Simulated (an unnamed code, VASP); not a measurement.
# EuTiO3: VASP beside the unnamed code, part 2 of 3

One calculation is typed for both programs; each brings its own data sets and cutoff. How far apart do they land? The cell is taken from a series of VASP runs on this material, whose earlier steps may have relaxed, scaled or displaced it; both programs get it as it stands.

VASP 6.6.1 and the unnamed code.

So far: Set-up; the unnamed code: relaxation of cell and atoms, r2SCAN with rVV10, DFT+U.

**3. VASP: relaxation of cell and atoms, r2SCAN with rVV10, DFT+U**

Level of this step: r2SCAN with rVV10, DFT+U (Eu f 6 eV, Ti d 4 eV), spin-polarised from a ferromagnetic start; plane waves and PAW (Eu, Ti_sv, O) (VASP).

The same cell, functional, mesh and smearing now go to VASP, with its own data sets and cutoff.

Lines of VASP's logs that name or quote its potential files are left out.

INCAR

```
SYSTEM = EuTiO3
PREC = Accurate
ENCUT = 520
EDIFF = 1E-07
NELM = 150
ISMEAR = 0
SIGMA = 0.03
LREAL = .FALSE.
ALGO = Normal
METAGGA = R2SCAN
LUSE_VDW = .TRUE.
IVDW_NL = 2
BPARAM = 11.95
CPARAM = 0.0093
LASPH = .TRUE.
NBANDS = 37
ISPIN = 2
MAGMOM = 7 1 0 0 0
LDAU = .TRUE.
LDAUTYPE = 2
LDAUL = 3 2 -1
LDAUU = 6 4 0
LDAUJ = 0 0 0
LDAUPRINT = 1
LMAXMIX = 6
AMIX = 0.2
BMIX = 1E-04
AMIX_MAG = 0.8
BMIX_MAG = 1E-04
LORBIT = 11
LWAVE = .FALSE.
LCHARG = .FALSE.
KPAR = 8
IBRION = 2
NSW = 50
ISIF = 3
EDIFFG = -0.002
```

POSCAR

```
EuTiO3
1.0
    3.9050000000      0.0000000000      0.0000000000
    0.0000000000      3.9050000000      0.0000000000
    0.0000000000      0.0000000000      3.9050000000
Eu Ti O
1 1 3
Direct
    0.0000000000      0.0000000000      0.0000000000
    0.5000000000      0.5000000000      0.5000000000
    0.5000000000      0.0000000000      0.5000000000
    0.0000000000      0.5000000000      0.5000000000
    0.5000000000      0.5000000000      0.0000000000
```

KPOINTS

```
Automatic mesh
0
Gamma
6 6 6
0 0 0
```

Potentials, in the order of the species: Eu, Ti_sv and O (PBE family, release 64).

The run is started by

```sh
mpirun -np 8 vasp_std
```

Output:

```text
[banner, memory and clock lines left out]
running    8 mpi-ranks, on    1 nodes
 distrk:  each k-point on    1 cores,    8 groups
 distr:  one band on    1 cores,    1 groups

 POSCAR found type information on POSCAR EuTiO
 POSCAR found :  3 types and       5 ions
|                                                                             |
|           W    W    AA    RRRRR   N    N  II  N    N   GGGG   !!!           |
|           W    W   A  A   R    R  NN   N  II  NN   N  G    G  !!!           |
|           W    W  A    A  R    R  N N  N  II  N N  N  G       !!!           |
|           W WW W  AAAAAA  RRRRR   N  N N  II  N  N N  G  GGG   !            |
|           WW  WW  A    A  R   R   N   NN  II  N   NN  G    G                |
|           W    W  A    A  R    R  N    N  II  N    N   GGGG   !!!           |
|                                                                             |
|     For optimal performance we recommend to set                             |
|       NCORE = 2 up to number-of-cores-per-socket                            |
|     NCORE specifies how many cores store one orbital (NPAR=cpu/NCORE).      |
|     This setting can greatly improve the performance of VASP for DFT.       |
|     The default, NCORE=1 might be grossly inefficient on modern             |
|     multi-core architectures or massively parallel machines. Do your        |
|     Unfortunately you need to use the default for GW and RPA                |
|     calculations (for HF NCORE is supported but not extensively tested      |
|     yet).                                                                   |
|                                                                             |

|                                                                             |
|               ----> ADVICE to this user running VASP <----                  |
|                                                                             |
|     You have switched on vdW-DFT.                                           |
|     This routine was written and supplied by Jiri Klimes. We recommend      |
|     that you carefully read and cite the following publications:            |
|       J. Klimes, D.R. Bowler, A. Michelides                                 |
|          J. Phys.: Cond Matt. 22 022201 (2010)                              |
|       J. Klimes, D.R. Bowler, A. Michelides                                 |
|          Phys. Rev. B. 83, 195131 (2011)                                    |
|     and references therein.                                                 |
|                                                                             |

|                                                                             |
|               ----> ADVICE to this user running VASP <----                  |
|                                                                             |
|     You enforced a specific xc type in the INCAR file but a different       |
|     [... a line on the potential file left out ...]
|     I HOPE YOU KNOW WHAT YOU ARE DOING!                                     |
|                                                                             |

 LDA part: xc-table for (None), standard interpolation
 POSCAR, INCAR and KPOINTS ok, starting setup
 FFT: planning ... GRIDC
 FFT: planning ... GRID_SOFT
 FFT: planning ... GRID
 WAVECAR not read
 entering main loop
       N       E                     dE             d eps       ncg     rms          rms(c)
Total rVV10 correction in eV:      1.0858264    47.8952015
Total rVV10 correction in eV:      1.0858264    47.8952015
Total rVV10 correction in eV:      1.0858264    47.8952015
Total rVV10 correction in eV:      1.0858264    47.8952015
Total rVV10 correction in eV:      1.0858264    47.8952015
Total rVV10 correction in eV:      1.0858264    47.8952015
Total rVV10 correction in eV:      1.0858264    47.8952015
Total rVV10 correction in eV:      1.0858264    47.8952015
DAV:   1     0.453769579306E+03    0.45377E+03   -0.20594E+04  4488   0.503E+03
DAV:   2    -0.235292603157E+02   -0.47730E+03   -0.41374E+03  4399   0.748E+02
DAV:   3    -0.917901498385E+02   -0.68261E+02   -0.66975E+02  4779   0.200E+02
DAV:   4    -0.989847070271E+02   -0.71946E+01   -0.71428E+01  5835   0.470E+01
DAV:   5    -0.996793982986E+02   -0.69469E+00   -0.69346E+00  5180   0.162E+01    0.853E+01
Total rVV10 correction in eV:      1.1159844    47.8952018
Total rVV10 correction in eV:      1.1159844    47.8952018
[...]
Total rVV10 correction in eV:      1.2099906    47.8951993
Total rVV10 correction in eV:      1.2099906    47.8951993
DAV:   1    -0.835676929268E+02   -0.22293E+00   -0.32395E+00  4533   0.189E+01    0.283E+01
Total rVV10 correction in eV:      1.2031732    47.8952002
Total rVV10 correction in eV:      1.2031732    47.8952002
Total rVV10 correction in eV:      1.2031732    47.8952002
Total rVV10 correction in eV:      1.2031732    47.8952002
Total rVV10 correction in eV:      1.2031732    47.8952002
Total rVV10 correction in eV:      1.2031732    47.8952002
Total rVV10 correction in eV:      1.2031732    47.8952002
Total rVV10 correction in eV:      1.2031732    47.8952002
DAV:   2    -0.834065725391E+02    0.16112E+00   -0.52496E-01  4511   0.101E+01    0.890E+00
Total rVV10 correction in eV:      1.1999129    47.8952002
[...]
Total rVV10 correction in eV:      1.1975465    47.8952002
Total rVV10 correction in eV:      1.1975465    47.8952002
DAV:   7    -0.833580927616E+02   -0.70215E-03   -0.75566E-03  5275   0.538E-01    0.541E-01
Total rVV10 correction in eV:      1.1974604    47.8952002
Total rVV10 correction in eV:      1.1974604    47.8952002
Total rVV10 correction in eV:      1.1974604    47.8952002
Total rVV10 correction in eV:      1.1974604    47.8952002
Total rVV10 correction in eV:      1.1974604    47.8952002
Total rVV10 correction in eV:      1.1974604    47.8952002
Total rVV10 correction in eV:      1.1974604    47.8952002
Total rVV10 correction in eV:      1.1974604    47.8952002
DAV:   8    -0.833582883681E+02   -0.19561E-03   -0.57897E-04  5112   0.182E-01    0.122E-01
Total rVV10 correction in eV:      1.1972942    47.8952002
Total rVV10 correction in eV:      1.1972942    47.8952002
Total rVV10 correction in eV:      1.1972942    47.8952002
Total rVV10 correction in eV:      1.1972942    47.8952002
Total rVV10 correction in eV:      1.1972942    47.8952002
Total rVV10 correction in eV:      1.1972942    47.8952002
Total rVV10 correction in eV:      1.1972942    47.8952002
Total rVV10 correction in eV:      1.1972942    47.8952002
DAV:   9    -0.833582977910E+02   -0.94229E-05   -0.85166E-05  4897   0.737E-02    0.106E-01
Total rVV10 correction in eV:      1.1971817    47.8952002
Total rVV10 correction in eV:      1.1971817    47.8952002
Total rVV10 correction in eV:      1.1971817    47.8952002
Total rVV10 correction in eV:      1.1971817    47.8952002
Total rVV10 correction in eV:      1.1971817    47.8952002
Total rVV10 correction in eV:      1.1971817    47.8952002
Total rVV10 correction in eV:      1.1971817    47.8952002
Total rVV10 correction in eV:      1.1971817    47.8952002
DAV:  10    -0.833583262165E+02   -0.28425E-04   -0.37418E-05  4545   0.472E-02    0.215E-02
Total rVV10 correction in eV:      1.1971899    47.8952002
Total rVV10 correction in eV:      1.1971899    47.8952002
Total rVV10 correction in eV:      1.1971899    47.8952002
Total rVV10 correction in eV:      1.1971899    47.8952002
Total rVV10 correction in eV:      1.1971899    47.8952002
Total rVV10 correction in eV:      1.1971899    47.8952002
Total rVV10 correction in eV:      1.1971899    47.8952002
Total rVV10 correction in eV:      1.1971899    47.8952002
DAV:  11    -0.833583277464E+02   -0.15299E-05   -0.85028E-06  5246   0.267E-02    0.211E-02
Total rVV10 correction in eV:      1.1971850    47.8952002
Total rVV10 correction in eV:      1.1971850    47.8952002
Total rVV10 correction in eV:      1.1971850    47.8952002
Total rVV10 correction in eV:      1.1971850    47.8952002
Total rVV10 correction in eV:      1.1971850    47.8952002
Total rVV10 correction in eV:      1.1971850    47.8952002
Total rVV10 correction in eV:      1.1971850    47.8952002
Total rVV10 correction in eV:      1.1971850    47.8952002
DAV:  12    -0.833583305443E+02   -0.27979E-05   -0.18852E-06  4897   0.131E-02    0.132E-02
Total rVV10 correction in eV:      1.1971911    47.8952002
Total rVV10 correction in eV:      1.1971911    47.8952002
Total rVV10 correction in eV:      1.1971911    47.8952002
Total rVV10 correction in eV:      1.1971911    47.8952002
Total rVV10 correction in eV:      1.1971911    47.8952002
Total rVV10 correction in eV:      1.1971911    47.8952002
Total rVV10 correction in eV:      1.1971911    47.8952002
Total rVV10 correction in eV:      1.1971911    47.8952002
DAV:  13    -0.833583317998E+02   -0.12555E-05   -0.11442E-06  4433   0.670E-03    0.810E-03
Total rVV10 correction in eV:      1.1971914    47.8952002
Total rVV10 correction in eV:      1.1971914    47.8952002
Total rVV10 correction in eV:      1.1971914    47.8952002
Total rVV10 correction in eV:      1.1971914    47.8952002
Total rVV10 correction in eV:      1.1971914    47.8952002
Total rVV10 correction in eV:      1.1971914    47.8952002
Total rVV10 correction in eV:      1.1971914    47.8952002
Total rVV10 correction in eV:      1.1971914    47.8952002
DAV:  14    -0.833583331534E+02   -0.13536E-05   -0.13067E-06  4769   0.525E-03    0.393E-03
Total rVV10 correction in eV:      1.1971900    47.8952002
Total rVV10 correction in eV:      1.1971900    47.8952002
Total rVV10 correction in eV:      1.1971900    47.8952002
Total rVV10 correction in eV:      1.1971900    47.8952002
Total rVV10 correction in eV:      1.1971900    47.8952002
Total rVV10 correction in eV:      1.1971900    47.8952002
Total rVV10 correction in eV:      1.1971900    47.8952002
Total rVV10 correction in eV:      1.1971900    47.8952002
DAV:  15    -0.833583334435E+02   -0.29016E-06   -0.11861E-07  2666   0.324E-03    0.279E-03
Total rVV10 correction in eV:      1.1971899    47.8952002
Total rVV10 correction in eV:      1.1971899    47.8952002
Total rVV10 correction in eV:      1.1971899    47.8952002
Total rVV10 correction in eV:      1.1971899    47.8952002
Total rVV10 correction in eV:      1.1971899    47.8952002
Total rVV10 correction in eV:      1.1971899    47.8952002
Total rVV10 correction in eV:      1.1971899    47.8952002
Total rVV10 correction in eV:      1.1971899    47.8952002
DAV:  16    -0.833583334287E+02    0.14867E-07   -0.18002E-08  1924   0.195E-03
Total rVV10 correction in eV:      1.1971912    47.8952002
Total rVV10 correction in eV:      1.1971912    47.8952002
Total rVV10 correction in eV:      1.1971912    47.8952002
Total rVV10 correction in eV:      1.1971912    47.8952002
Total rVV10 correction in eV:      1.1971912    47.8952002
Total rVV10 correction in eV:      1.1971912    47.8952002
Total rVV10 correction in eV:      1.1971912    47.8952002
Total rVV10 correction in eV:      1.1971912    47.8952002
Total rVV10 correction in eV:      1.1971904    47.8952002
Total rVV10 correction in eV:      1.1971904    47.8952002
Total rVV10 correction in eV:      1.1971904    47.8952002
Total rVV10 correction in eV:      1.1971904    47.8952002
Total rVV10 correction in eV:      1.1971904    47.8952002
Total rVV10 correction in eV:      1.1971904    47.8952002
Total rVV10 correction in eV:      1.1971904    47.8952002
Total rVV10 correction in eV:      1.1971904    47.8952002
   3 F= -.83358333E+02 E0= -.83358333E+02  d E =-.105499E-01  mag=     7.0000
 curvature:  -0.24 expect dE=-0.238E-07 dE for cont linesearch -0.238E-07
 trial: gam= 0.00000 g(F)=  0.417E-64 g(S)=  0.100E-06 ort =-0.678E-04 (trialstep = 0.893E+00)
 search vector abs. value=  0.100E-06
 reached required accuracy - stopping structural energy minimisation
```

(Part 2 of 3 ends here.)

[Lines on the potential files, build, host, timing and source positions are cut from VASP's logs without a mark.]

[Logs are printed without paths, hosts, clocks, repeated set-up lines and the standing remarks that a program may print on its own settings, such as how far it seeks lower states.]

[Hosts, paths, dates, database ids (printed as entryN), source tags and the programs' standing remarks are cut or masked in the printed files.]
